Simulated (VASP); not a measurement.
**TaC (Tantalcarbide): input slips in a relaxation and what they do**

Aim: see how common mistakes in a VASP relaxation show up, on TaC (Tantalcarbide). The starting structure is a measured crystal structure from the Crystallography Open Database. The first relaxation on each setting starts from this cell expanded by 3 % in volume.

Main program and level: VASP 6.6.1; Kohn-Sham DFT with plane waves and PAW; PBEsol.

## Step 1: Starting point

It takes space group Fm-3m (No. 225, cubic). The conventional cell has a = 4.454 Å, b = 4.454 Å, c = 4.454 Å, α = 90.00°, β = 90.00°, γ = 90.00°. Nearest to Ta lie 6 C at 2.23 Å. C has 6 Ta at 2.23 Å nearest. Farther neighbours are not listed.

## Step 2: Reference relaxation

This run starts from the cell of an earlier relaxation, which isn't shown; the restart sets up the plane waves anew.

The input, INCAR:

```
SYSTEM = TaC
PREC = Accurate
ENCUT = 520
EDIFF = 1E-06
NELM = 100
ISMEAR = 1
SIGMA = 0.15
LREAL = .FALSE.
ALGO = Normal
GGA = PS
NBANDS = 13
LASPH = .TRUE.
LORBIT = 11
LWAVE = .FALSE.
LCHARG = .FALSE.
KPAR = 8
IBRION = 2
NSW = 50
ISIF = 3
EDIFFG = -0.006
```

The input, POSCAR:

```
TaC
1.0
    0.0000000000      2.2219009887      2.2219009887
    2.2219009887      0.0000000000      2.2219009887
    2.2219009887      2.2219009887      0.0000000000
Ta C
1 1
Direct
    0.0000000000      0.0000000000      0.0000000000
    0.5000000000      0.5000000000      0.5000000000
```

The input, KPOINTS:

```
Automatic mesh
0
Gamma
18 18 18
0 0 0
```

The projector-augmented-wave data sets are Ta_pv and C (PBE family, release 64).

Run with:

```sh
> mpirun -np 8 vasp_std
```

Output:

```text
[banner, memory and clock lines left out]
running    8 mpi-ranks, on    1 nodes
 distrk:  each k-point on    1 cores,    8 groups
 distr:  one band on    1 cores,    1 groups

 POSCAR found type information on POSCAR TaC
 POSCAR found :  2 types and       2 ions
|                                                                             |
|           W    W    AA    RRRRR   N    N  II  N    N   GGGG   !!!           |
|           W    W   A  A   R    R  NN   N  II  NN   N  G    G  !!!           |
|           W    W  A    A  R    R  N N  N  II  N N  N  G       !!!           |
|           W WW W  AAAAAA  RRRRR   N  N N  II  N  N N  G  GGG   !            |
|           WW  WW  A    A  R   R   N   NN  II  N   NN  G    G                |
|           W    W  A    A  R    R  N    N  II  N    N   GGGG   !!!           |
|                                                                             |
|     For optimal performance we recommend to set                             |
|       NCORE = 2 up to number-of-cores-per-socket                            |
|     NCORE specifies how many cores store one orbital (NPAR=cpu/NCORE).      |
|     This setting can greatly improve the performance of VASP for DFT.       |
|     The default, NCORE=1 might be grossly inefficient on modern             |
|     multi-core architectures or massively parallel machines. Do your        |
|     Unfortunately you need to use the default for GW and RPA                |
|     calculations (for HF NCORE is supported but not extensively tested      |
|     yet).                                                                   |
|                                                                             |

|                                                                             |
|               ----> ADVICE to this user running VASP <----                  |
|                                                                             |
|     You enforced a specific xc type in the INCAR file but a different       |
|     [... a line on the potential file left out ...]
|     I HOPE YOU KNOW WHAT YOU ARE DOING!                                     |
|                                                                             |

 LDA part: xc-table for (Slater+PW92), standard interpolation
 POSCAR, INCAR and KPOINTS ok, starting setup
 FFT: planning ... GRIDC
 FFT: planning ... GRID_SOFT
 FFT: planning ... GRID
 WAVECAR not read
 entering main loop
       N       E                     dE             d eps       ncg     rms          rms(c)
DAV:   1     0.798965020141E+02    0.79897E+02   -0.79659E+03  5086   0.113E+03
DAV:   2    -0.239441062683E+02   -0.10384E+03   -0.99020E+02  6188   0.298E+02
DAV:   3    -0.267533551934E+02   -0.28092E+01   -0.27849E+01  6111   0.446E+01
DAV:   4    -0.267732948274E+02   -0.19940E-01   -0.19931E-01  5696   0.400E+00
DAV:   5    -0.267734202802E+02   -0.12545E-03   -0.12545E-03  6093   0.293E-01    0.252E+01
DAV:   6    -0.235911093119E+02    0.31823E+01   -0.83571E+00  5882   0.260E+01    0.952E+00
DAV:   7    -0.235521136221E+02    0.38996E-01   -0.41259E-01  5930   0.493E+00    0.607E+00
DAV:   8    -0.235229794033E+02    0.29134E-01   -0.10297E-01  5985   0.243E+00    0.108E+00
DAV:   9    -0.235183835369E+02    0.45959E-02   -0.13049E-02  5915   0.724E-01    0.123E-01
DAV:  10    -0.235183537117E+02    0.29825E-04   -0.83767E-04  6364   0.348E-01    0.498E-02
DAV:  11    -0.235182883528E+02    0.65359E-04   -0.10489E-04  5955   0.978E-02    0.115E-02
DAV:  12    -0.235182880111E+02    0.34166E-06   -0.16043E-05  6185   0.337E-02    0.462E-03
DAV:  13    -0.235182874653E+02    0.54584E-06   -0.42206E-07  2835   0.648E-03
   1 F= -.23518287E+02 E0= -.23517505E+02  d E =-.235183E+02
 curvature:   0.00 expect dE= 0.000E+00 dE for cont linesearch  0.000E+00
 trial: gam= 0.00000 g(F)=  0.000E+00 g(S)=  0.214E-05 ort = 0.000E+00 (trialstep = 0.100E+01)
 search vector abs. value=  0.214E-05
 reached required accuracy - stopping structural energy minimisation
```

Elapsed: 4 s, on 8 MPI ranks of Intel Xeon 6975P-C (Granite Rapids), shared host; peak memory 1.4 GiB; 26 s of CPU time.

The logs omit lines about the potential files and the build; timing stands in the text.

OUTCAR, selected parts (step 2):

```text
ion  position               nearest neighbor table
   1  0.000  0.000  0.000-   2 2.22   2 2.22   2 2.22   2 2.22   2 2.22   2 2.22
   2  0.500  0.500  0.500-   1 2.22   1 2.22   1 2.22   1 2.22   1 2.22   1 2.22

  LATTYP: Found a face centered cubic cell.
 ALAT       =     4.4438019774

 Subroutine GETGRP returns: Found 48 space group operations
 (whereof 48 operations were pure point group operations)

The static configuration has the point symmetry O_h .

 Found    195 irreducible k-points:

   k-points           NKPTS =    195   k-points in BZ     NKDIM =    195   number of bands    NBANDS=     13

   dimension x,y,z NGX =    24 NGY =   24 NGZ =   24
   dimension x,y,z NGXF=    48 NGYF=   48 NGZF=   48

   ENCUT  =  520.0 eV  38.22 Ry    6.18 a.u.   5.84  5.84  5.84*2*pi/ulx,y,z

   NELECT =      15.0000    total number of electrons

 k-points in reciprocal lattice and weights: Automatic mesh
   0.00000000  0.00000000  0.00000000       0.000
   0.05555556  0.00000000  0.00000000       0.001
   0.11111111  0.00000000  0.00000000       0.001
   0.16666667  0.00000000  0.00000000       0.001
   0.22222222  0.00000000  0.00000000       0.001
   0.27777778  0.00000000  0.00000000       0.001
   0.33333333  0.00000000  0.00000000       0.001
   0.38888889  0.00000000  0.00000000       0.001
   0.44444444  0.00000000  0.00000000       0.001
[...]
-0.27777778  0.44444444  0.22222222       0.004
  -0.27777778  0.50000000  0.22222222       0.002

 average (electrostatic) potential at core
       1 -34.9117       2 -46.8374

 E-fermi :   8.2979

 k-point     1 :       0.0000    0.0000    0.0000
  band No.  band energies     occupation
    ...
      6       6.9448      2.00000
      7       6.9448      2.00000
      8       7.8781      2.00055
      9       7.8781      2.00055
     10       7.8781      2.00055
     11       8.9649     -0.00000
     12       8.9649     -0.00000
     13      15.0183      0.00000

 k-point     2 :       0.0556    0.0000    0.0000
  band No.  band energies     occupation
    ...
      6       6.7748      2.00000
      7       6.7748      2.00000
      8       7.4966      2.00000
      9       7.4966      2.00000
     10       8.1762      1.98592
     11       9.6926     -0.00000
     12       9.6926     -0.00000
     13      15.1904      0.00000

 k-point     3 :       0.1111    0.0000    0.0000
  band No.  band energies     occupation
    ...
      5       5.5714      2.00000
      6       6.0509      2.00000
      7       6.0509      2.00000
      8       7.5531      2.00000
      9       7.5531      2.00000
     10       8.5582     -0.03409
     11      10.8815     -0.00000
     12      10.8815     -0.00000
     13      15.6524      0.00000

  Total       -0.0054443     -0.0054443     -0.0054443      0.0000000      0.0000000     -0.0000000
  in kB       -0.3976009     -0.3976009     -0.3976009      0.0000000      0.0000000     -0.0000000
  external PRESSURE =      -0.3976009 kB  Pullay stress =       0.0000000 kB

  energy-cutoff  :      520.00
  volume of cell :       21.94
      direct lattice vectors                 reciprocal lattice vectors
     0.000000000  2.221900989  2.221900989    -0.225032530  0.225032530  0.225032530
     2.221900989  0.000000000  2.221900989     0.225032530 -0.225032530  0.225032530
     2.221900989  2.221900989  0.000000000     0.225032530  0.225032530 -0.225032530

 POSITION                                       TOTAL-FORCE (eV/Angst)
 -----------------------------------------------------------------------------------
      0.00000      0.00000      0.00000         0.000000      0.000000      0.000000
      2.22190      2.22190      2.22190         0.000000      0.000000      0.000000
 -----------------------------------------------------------------------------------
    total drift:                                0.000000     -0.000000     -0.000000

  FREE ENERGIE OF THE ION-ELECTRON SYSTEM (eV)
  ---------------------------------------------------
  free  energy   TOTEN  =       -23.5182874653 eV

  energy  without entropy=      -23.5159403101  energy(sigma->0) =      -23.51750508

 reached required accuracy - stopping structural energy minimisation

 total charge
# of ion       s       p       d       tot
------------------------------------------
    1        0.304   6.280   2.411   8.995
    2        0.860   1.578   0.000   2.438
--------------------------------------------------
tot          1.164   7.858   2.411  11.433

[... 3 further parts left out ...]
```

CONTCAR:

```
TaC
   1.00000000000000
     0.0000000000000000    2.2219009886999999    2.2219009886999999
     2.2219009886999999    0.0000000000000000    2.2219009886999999
     2.2219009886999999    2.2219009886999999    0.0000000000000000
  Ta              C
     1     1
Direct
     0.0000000000000000    0.0000000000000000    0.0000000000000000
     0.5000000000000000    0.5000000000000000    0.5000000000000000
```

This run has no spin polarisation. Its electron count is odd, so without a moment it is a metal by construction. The PAW data sets were made with PBE, which is usual practice but a small mismatch for other functionals. The run keeps the 48 symmetry operations of its start, so it cannot find a distortion of lower symmetry.

The reference relaxation ends at 10.969 Å³ an atom. Pressures at 0.985 and 1.015 times this volume, from two more relaxations that aren't shown, give a bulk modulus of 345.1 GPa.

## Step 3: Relaxation with an ionic step far too long

A slip made on purpose: an ionic step far too long. Against step 2 the input has IBRION = 1 and POTIM = 2 (also changed: NELM and NSW).

Edit INCAR of step 2 so:

```diff
@@ -4,3 +4,3 @@
 EDIFF = 1E-06
-NELM = 100
+NELM = 60
 ISMEAR = 1
@@ -16,5 +16,6 @@
 KPAR = 8
-IBRION = 2
-NSW = 50
+IBRION = 1
+NSW = 30
 ISIF = 3
 EDIFFG = -0.006
+POTIM = 2
```

The input, POSCAR:

```
TaC
1.0
    0.0000000000      2.2490509390      2.2490509390
    2.2490509390      0.0000000000      2.2490509390
    2.2490509390      2.2490509390      0.0000000000
Ta C
1 1
Direct
    0.0000000000      0.0000000000      0.0000000000
    0.5000000000      0.5000000000      0.5000000000
```

KPOINTS is that of step 2.

Run with:

```sh
> mpirun -np 8 vasp_std
```

Output:

```text
[banner, memory and clock lines left out]
running    8 mpi-ranks, on    1 nodes
[...]
[... a notice as in an earlier step ...]

 [... a notice as in an earlier step ...]

 LDA part: xc-table for (Slater+PW92), standard interpolation
 POSCAR, INCAR and KPOINTS ok, starting setup
[...]
entering main loop
       N       E                     dE             d eps       ncg     rms          rms(c)
DAV:   1     0.780570746643E+02    0.78057E+02   -0.79707E+03  5070   0.113E+03
DAV:   2    -0.240379337186E+02   -0.10210E+03   -0.97661E+02  6255   0.293E+02
DAV:   3    -0.267339868720E+02   -0.26961E+01   -0.26646E+01  6144   0.435E+01
DAV:   4    -0.267533382056E+02   -0.19351E-01   -0.19336E-01  5740   0.391E+00
[...]
DAV:  11    -0.234879584785E+02    0.73572E-04   -0.12115E-04  5980   0.101E-01    0.124E-02
DAV:  12    -0.234879583466E+02    0.13194E-06   -0.16850E-05  6070   0.338E-02    0.481E-03
DAV:  13    -0.234879577963E+02    0.55022E-06   -0.37817E-07  2900   0.638E-03
   1 F= -.23487958E+02 E0= -.23487162E+02  d E =-.234880E+02
[... from here on, the cycles between the ionic steps are left out ...]
   2 F= -.15588462E+02 E0= -.15588593E+02  d E =0.789950E+01
   3 F= -.23514719E+02 E0= -.23513932E+02  d E =-.792626E+01
   4 F= -.23518171E+02 E0= -.23517387E+02  d E =-.345178E-02
   5 F= -.23518665E+02 E0= -.23517882E+02  d E =-.493830E-03
 BRION: g(F)=  0.244E-59 g(S)=  0.393E-05 retain N=  1 mean eig= 0.07
 eig:   0.073
 reached required accuracy - stopping structural energy minimisation
```

Run time: 18 s. Hardware: 8 MPI ranks; peak memory 1.6 GiB.

From OUTCAR (step 3):

```text
  Total        0.0036826      0.0036826      0.0036826      0.0000000     -0.0000000      0.0000000
  in kB        0.2689996      0.2689996      0.2689996      0.0000000     -0.0000000      0.0000000
  external PRESSURE =       0.2689996 kB  Pullay stress =       0.0000000 kB

 POSITION                                       TOTAL-FORCE (eV/Angst)
 -----------------------------------------------------------------------------------
      0.00000      0.00000      0.00000         0.000000     -0.000000      0.000000
      2.22175      2.22175      2.22175        -0.000000      0.000000     -0.000000
 -----------------------------------------------------------------------------------
    total drift:                                0.000000     -0.000000     -0.000000

  FREE ENERGIE OF THE ION-ELECTRON SYSTEM (eV)
  ---------------------------------------------------
  free  energy   TOTEN  =       -23.5186646834 eV

  energy  without entropy=      -23.5163181054  energy(sigma->0) =      -23.51788249

[... 2 parts as in an earlier step ...]

[... 2 further parts left out ...]
[key lines of the parts left out:]
E-fermi :   8.2999
```

With an ionic step far too long the cell ends at 10.967 Å³ an atom, -0.02 % from the reference.

## Step 4: Relaxation with a smearing far too wide

A slip made on purpose: a smearing far too wide. Against step 2 the input has ISMEAR = 0 and SIGMA = 2 (also changed: NELM).

The input, INCAR:

```
SYSTEM = TaC
PREC = Accurate
ENCUT = 520
EDIFF = 1E-06
NELM = 60
ISMEAR = 0
SIGMA = 2
LREAL = .FALSE.
ALGO = Normal
GGA = PS
NBANDS = 13
LASPH = .TRUE.
LORBIT = 11
LWAVE = .FALSE.
LCHARG = .FALSE.
KPAR = 8
IBRION = 2
NSW = 50
ISIF = 3
EDIFFG = -0.006
```

POSCAR is that of step 3.

KPOINTS is that of step 3.

Run with:

```sh
> mpirun -np 8 vasp_std
```

Output:

```text
[... set-up lines as in an earlier step ...]
 entering main loop
       N       E                     dE             d eps       ncg     rms          rms(c)
DAV:   1     0.776126025607E+02    0.77613E+02   -0.79707E+03  5070   0.113E+03
DAV:   2    -0.245617820735E+02   -0.10217E+03   -0.97757E+02  6255   0.293E+02
DAV:   3    -0.272719362739E+02   -0.27102E+01   -0.26776E+01  6144   0.435E+01
DAV:   4    -0.272918710109E+02   -0.19935E-01   -0.19918E-01  5740   0.393E+00
[...]
DAV:  10    -0.241542888309E+02    0.22879E-04   -0.71225E-04  6265   0.320E-01    0.469E-02
DAV:  11    -0.241542370732E+02    0.51758E-04   -0.11944E-04  6039   0.915E-02    0.783E-03
DAV:  12    -0.241542376319E+02   -0.55870E-06   -0.88775E-06  5725   0.259E-02
   1 F= -.24154238E+02 E0= -.23471543E+02  d E =-.241542E+02
[...]
N       E                     dE             d eps       ncg     rms          rms(c)
DAV:   1    -0.243681217149E+02   -0.21388E+00   -0.76778E+00  5080   0.342E+01    0.577E+00
[...]
DAV:   6    -0.241217092571E+02    0.35822E-05   -0.24094E-05  5900   0.447E-02    0.165E-02
DAV:   7    -0.241217100198E+02   -0.76271E-06   -0.54943E-07  3943   0.862E-03
   2 F= -.24121710E+02 E0= -.23492260E+02  d E =0.325276E-01
 trial-energy change:    0.032528  1 .order    0.034481   -0.053651    0.122613
 step:   0.3188(harm=  0.3044)  dis= 0.00000  next Energy=   -24.162853 (dE=-0.862E-02)
[...]
N       E                     dE             d eps       ncg     rms          rms(c)
DAV:   1    -0.242794430723E+02   -0.15773E+00   -0.37111E+00  5095   0.246E+01    0.390E+00
DAV:   2    -0.241862585885E+02    0.93184E-01   -0.13290E-01  6025   0.432E+00    0.134E+00
DAV:   3    -0.241649294518E+02    0.21329E-01   -0.36936E-02  5920   0.175E+00    0.339E-01
DAV:   4    -0.241629195207E+02    0.20099E-02   -0.55745E-03  6150   0.854E-01    0.182E-01
DAV:   5    -0.241630090158E+02   -0.89495E-04   -0.31766E-04  6727   0.163E-01    0.284E-02
DAV:   6    -0.241630003918E+02    0.86240E-05   -0.25624E-05  5950   0.370E-02    0.129E-02
DAV:   7    -0.241630003580E+02    0.33763E-07   -0.13709E-06  4640   0.102E-02
   3 F= -.24163000E+02 E0= -.23498150E+02  d E =-.876273E-02
[...]
reached required accuracy - stopping structural energy minimisation
```

Run time: 12 s. Hardware: 8 MPI ranks; peak memory 1.6 GiB; 85 s of CPU time.

OUTCAR, selected parts (step 4):

```text
  Total       -0.0110784     -0.0110784     -0.0110784      0.0000000     -0.0000000     -0.0000000
  in kB       -0.7958246     -0.7958246     -0.7958246      0.0000000     -0.0000000     -0.0000000
  external PRESSURE =      -0.7958246 kB  Pullay stress =       0.0000000 kB

 POSITION                                       TOTAL-FORCE (eV/Angst)
 -----------------------------------------------------------------------------------
      0.00000      0.00000      0.00000        -0.000000      0.000000     -0.000000
      2.23416      2.23416      2.23416         0.000000     -0.000000      0.000000
 -----------------------------------------------------------------------------------
    total drift:                                0.000000     -0.000000     -0.000000

  FREE ENERGIE OF THE ION-ELECTRON SYSTEM (eV)
  ---------------------------------------------------
  free  energy   TOTEN  =       -24.1630003580 eV

  energy  without entropy=      -22.8332992254  energy(sigma->0) =      -23.49814979

[... 2 parts as in an earlier step ...]

[... 2 further parts left out ...]
[key lines of the parts left out:]
E-fermi :   7.9154
```

With a smearing far too wide the cell ends at 11.152 Å³ an atom, +1.66 % from the reference; the bulk modulus is 313.8 GPa against 345.1 GPa.

(Continued in part 2 of 2.)

[Lines on the potential files, build, host, timing and source positions are cut from VASP's logs without a mark.]

[Logs are printed without paths, hosts, clocks, repeated set-up lines and the standing remarks that a program may print on its own settings, such as how far it seeks lower states.]

[Hosts, paths, dates, database ids (printed as entryN), source tags and the programs' standing remarks are cut or masked in the printed files.]
